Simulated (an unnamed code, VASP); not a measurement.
# InP: VASP beside the unnamed code, part 2 of 2

Aim: how closely do two programs agree when they are given the same cell, functional and k mesh? The structure shown is the end of the unnamed-code relaxation below.

VASP 6.6.1 and the unnamed code.

So far. Step 3 (VASP: single point, r2SCAN, pair 1): The run ends at a pressure of 0.18 GPa, with forces up to 0.0011 eV/Å.

**6. VASP: single point, r2SCAN, pair 2**

Level of this step: r2SCAN; plane waves and PAW (P, In_d) (VASP).

The same cell, functional, mesh and smearing now go to VASP, with its own data sets.

Contents of INCAR:

```
SYSTEM = InP
PREC = Accurate
ENCUT = 550
EDIFF = 1E-06
NELM = 120
ISMEAR = 0
SIGMA = 0.02
LREAL = .FALSE.
ALGO = Normal
METAGGA = R2SCAN
LASPH = .TRUE.
NBANDS = 15
LORBIT = 11
LWAVE = .FALSE.
LCHARG = .FALSE.
ISIF = 2
GGA_COMPAT = .FALSE.
EFERMI = MIDGAP
LMIXTAU = .TRUE.
KPAR = 2
```

Contents of POSCAR:

```
InP
1.0
    0.0148912914      2.9683156929      2.9380257858
    2.9683156929      0.0148912914      2.9380257858
    2.9832069843      2.9832069843      0.0000000000
P In
1 1
Direct
    0.7508321383      0.7508321383      0.7491678617
    0.9991678617      0.9991678617      0.0008321383
```

Contents of KPOINTS:

```
Automatic mesh
0
Gamma
12 12 12
0 0 0
```

PAW data sets: P and In_d (PBE family, release 64).

Started as:

```bash
$ mpirun -np 2 vasp_std
```

Numbers of over 12 decimals in the logs are rounded to 6 here.

The program printed:

```text
[banner, memory and clock lines left out]
running    2 mpi-ranks, on    1 nodes
[...]
[... a notice as in an earlier step ...]

 LDA part: xc-table for (None), standard interpolation
 POSCAR, INCAR and KPOINTS ok, starting setup
[...]
entering main loop
       N       E                     dE             d eps       ncg     rms          rms(c)
DAV:   2    -0.276027807777E+02   -0.11974E+03   -0.11493E+03  9163   0.325E+02
DAV:   3    -0.356715305654E+02   -0.80687E+01   -0.80229E+01 10843   0.840E+01
DAV:   4    -0.358956392910E+02   -0.22411E+00   -0.22402E+00 11030   0.149E+01
DAV:   5    -0.359060948032E+02   -0.10456E-01   -0.10455E-01 12777   0.272E+00    0.720E+00
[...]
DAV:  17    -0.322976657067E+02   -0.22661E-04   -0.64406E-06  9156   0.291E-02    0.118E-02
DAV:  18    -0.322976785102E+02   -0.12804E-04   -0.10045E-05  9037   0.384E-02    0.997E-03
DAV:  19    -0.322976787475E+02   -0.23730E-06   -0.69767E-07  8491   0.126E-02
   1 F= -.32297679E+02 E0= -.32297679E+02  d E =0.000000E+00
```

From OUTCAR (step 6):

```text
  Total       -0.1792384     -0.1792384     -0.0341317     -0.1476417      0.0000000      0.0000000
  in kB       -5.5468555     -5.5468555     -1.0562662     -4.5690377      0.0000000      0.0000000
  external PRESSURE =      -4.0499924 kB  Pullay stress =       0.0000000 kB

 POSITION                                       TOTAL-FORCE (eV/Angst)
 -----------------------------------------------------------------------------------
      4.47481      4.47481      4.41193         0.000000      0.000000     -0.001262
      2.98321      2.98321      5.87116        -0.000000     -0.000000      0.001262
 -----------------------------------------------------------------------------------
    total drift:                                0.000000      0.000000      0.000293

  FREE ENERGIE OF THE ION-ELECTRON SYSTEM (eV)
  ---------------------------------------------------
  free  energy   TOTEN  =       -32.2976787475 eV

  energy  without entropy=      -32.2976787475  energy(sigma->0) =      -32.29767875

[... 1 part as in an earlier step ...]

[... 2 further parts left out ...]
[key lines of the parts left out:]
E-fermi :   5.2224
```

The run ends at a pressure of -0.40 GPa, with forces up to 0.0013 eV/Å.

**7. Differences**

Both answers:

```tsv
quantity	unnamed code	VASP	difference
pressure (GPa)	-0.30	-0.41	+0.10
gap on the k mesh (eV)	0.963	0.970	-0.007
```

A gap on the mesh is an upper bound, since the band edges may lie between its points.

**8. The unnamed code: relaxation, r2SCAN**

This run makes the geometry at which the two programs are then compared. The cell compared in this pair holds 51.99 Å³, against 51.77 Å³ for the pair before.

The structure compared here is the end of the unnamed-code relaxation.

Contents of input.yaml:

```yaml
crystal:
  lattice:
    - [0.0296596428, 2.9830840443, 2.9380257858]
    - [2.9830840443, 0.0296596428, 2.9380257858]
    - [3.0127436871, 3.0127436871, 0.0]
  atoms:
    - { symbol: P, position: [0.7508321383, 0.7508321383, 0.7491678617] }
    - { symbol: In, position: [-0.0008321383, -0.0008321383, 0.0008321383] }
  conventional_axes: [[0, 0, 1], [1, -1, 0], [1, 1, -1]]
kpoints:
  mp_grid: { grid: [12, 12, 12] }
hamiltonian:
  xc: r2scan
  pseudopotentials: { kind: paw, paw: { folder: soft_1 } }
scf:
  occupations: { method: gaussian, width: 0.02 }
output:
  forces: true
  stress: true
  eigenvalues: true
relax:
  adjacent_minimum: "off"
  f_tol: 0.001
  max_steps: 60
  cell: { stress_tol: 0.01, fix: [a, angles] }
```

Started as:

```bash
$ dft run input.yaml --threads 4 --pin off --max-ram 10240MiB --backend cpu --events-out ev --progress --plain --runs-dir out
```

The program printed:

```text
[...]
Crystal: 2 atoms, lattice volume = 52.285 Å³
Basis set: ecut = 500 eV, 1331 PW (Γ), exchange–correlation on 128×128×128 points (64 copies of the dense FFT grid, shifted against one another)
Bands: 13, of which v1, the nominal top of the filled ones, is band 9 counted from 1 (8 counted from 0)
Symmetry: 4 space group operations
[...]
k-point 279: bands = [... 5 lower, -2.9488, 0.7984, 3.9691, 4.1700, 8.3740, 8.9049, 16.2399, 16.4632]
--- Relaxed structure (3 steps of the walk, 3 accepted, 1 SCFs on fresh bases) ---
[...]
cell:  # Å, volume = 51.9920 Å³
    - [0.029678, 2.983065, 2.921624]
    - [2.983065, 0.029678, 2.921624]
    - [3.0127436871, 3.0127436871, 0.0]
  atoms:
    - { symbol: P, position: [0.751643, 0.751643, 0.748357] }
    - { symbol: In, position: [-0.00164339, -0.00164339, 0.00164339] }
[key lines of the parts left out:]
SCF converged after 6 iterations
Free energy (F): -6371.796345 eV
Fermi energy:    6.956227 eV
P = ⅓ Tr σ = -0.5910 GPa (-5.910 kbar)
```

It took 92 s on 4 threads of Arm Neoverse N1, shared host; peak memory 0.75 GiB.

**9. VASP: single point, r2SCAN, pair 3**

The same cell, functional, mesh and smearing now go to VASP, with its own data sets.

INCAR is that of step 6.

Contents of POSCAR:

```
InP
1.0
    0.0296782464      2.9830654407      2.9216235084
    2.9830654407      0.0296782464      2.9216235084
    3.0127436871      3.0127436871      0.0000000000
P In
1 1
Direct
    0.7516433945      0.7516433945      0.7483566055
    0.9983566055      0.9983566055      0.0016433945
```

KPOINTS is that of step 6.

Started as:

```bash
$ mpirun -np 2 vasp_std
```

The program printed:

```text
[... set-up lines as in an earlier step ...]
 entering main loop
       N       E                     dE             d eps       ncg     rms          rms(c)
DAV:   1     0.915710366510E+02    0.91571E+02   -0.89283E+03  8442   0.141E+03
DAV:   2    -0.277241596197E+02   -0.11930E+03   -0.11451E+03  9268   0.324E+02
DAV:   3    -0.356678177313E+02   -0.79437E+01   -0.78803E+01 10850   0.835E+01
DAV:   4    -0.358914258408E+02   -0.22361E+00   -0.22352E+00 10845   0.149E+01
[...]
DAV:  19    -0.322932606336E+02    0.16264E-05   -0.27791E-06  9289   0.230E-02    0.956E-02
DAV:  20    -0.322932617481E+02   -0.11145E-05   -0.12894E-07  6482   0.610E-03    0.876E-02
DAV:  21    -0.322932617746E+02   -0.26556E-07   -0.14932E-07  4718   0.804E-03
   1 F= -.32293262E+02 E0= -.32293262E+02  d E =0.000000E+00
```

Hardware: 2 MPI ranks of AMD EPYC 9R45 (Zen 5), shared host.

OUTCAR, selected parts (step 9):

```text
  Total       -0.2947467     -0.2947467     -0.0071166     -0.2900283      0.0000000      0.0000000
  in kB       -9.0828634     -9.0828634     -0.2193051     -8.9374605      0.0000000      0.0000000
  external PRESSURE =      -6.1283440 kB  Pullay stress =       0.0000000 kB

 POSITION                                       TOTAL-FORCE (eV/Angst)
 -----------------------------------------------------------------------------------
      4.51912      4.51912      4.39204         0.000000      0.000000     -0.002245
      3.01274      3.01274      5.83364         0.000000      0.000000      0.002245
 -----------------------------------------------------------------------------------
    total drift:                               -0.000019     -0.000019      0.000049

  FREE ENERGIE OF THE ION-ELECTRON SYSTEM (eV)
  ---------------------------------------------------
  free  energy   TOTEN  =       -32.2932617746 eV

  energy  without entropy=      -32.2932617746  energy(sigma->0) =      -32.29326177

[... 1 part as in an earlier step ...]

[... 2 further parts left out ...]
[key lines of the parts left out:]
E-fermi :   5.1763
```

The run ends at a pressure of -0.61 GPa, with forces up to 0.0022 eV/Å.

**10. Comparison**

The two programs side by side:

```tsv
quantity	unnamed code	VASP	difference
pressure (GPa)	-0.59	-0.61	+0.02
gap on the k mesh (eV)	0.902	0.908	-0.006
```

A gap on the mesh is an upper bound, since the band edges may lie between its points. VASP's last cycles still show a density residual of 9e-03, so its state may not be settled.

**11. What came out**

* difference in gap on the k mesh (single point, r2SCAN, pair 1): -0.0077 eV
* difference in gap on the k mesh (single point, r2SCAN, pair 2): -0.0073 eV
* difference in gap on the k mesh (single point, r2SCAN, pair 3): -0.0059 eV

The difference in gap on the k mesh is -0.0077 eV (single point, r2SCAN, pair 1), within the 0.08 eV picked in this series as the mark of a large difference. 3 further pairs of this series are not shown here. How closely two codes agree says nothing of how well the functional describes the real material.

[Lines on the potential files, build, host, timing and source positions are cut from VASP's logs without a mark.]

[Logs are printed without paths, hosts, clocks, repeated set-up lines and the standing remarks that a program may print on its own settings, such as how far it seeks lower states.]

[Hosts, paths, dates, database ids (printed as entryN), source tags and the programs' standing remarks are cut or masked in the printed files.]

[VASP runs that did not converge can be left out without a line of their own.]
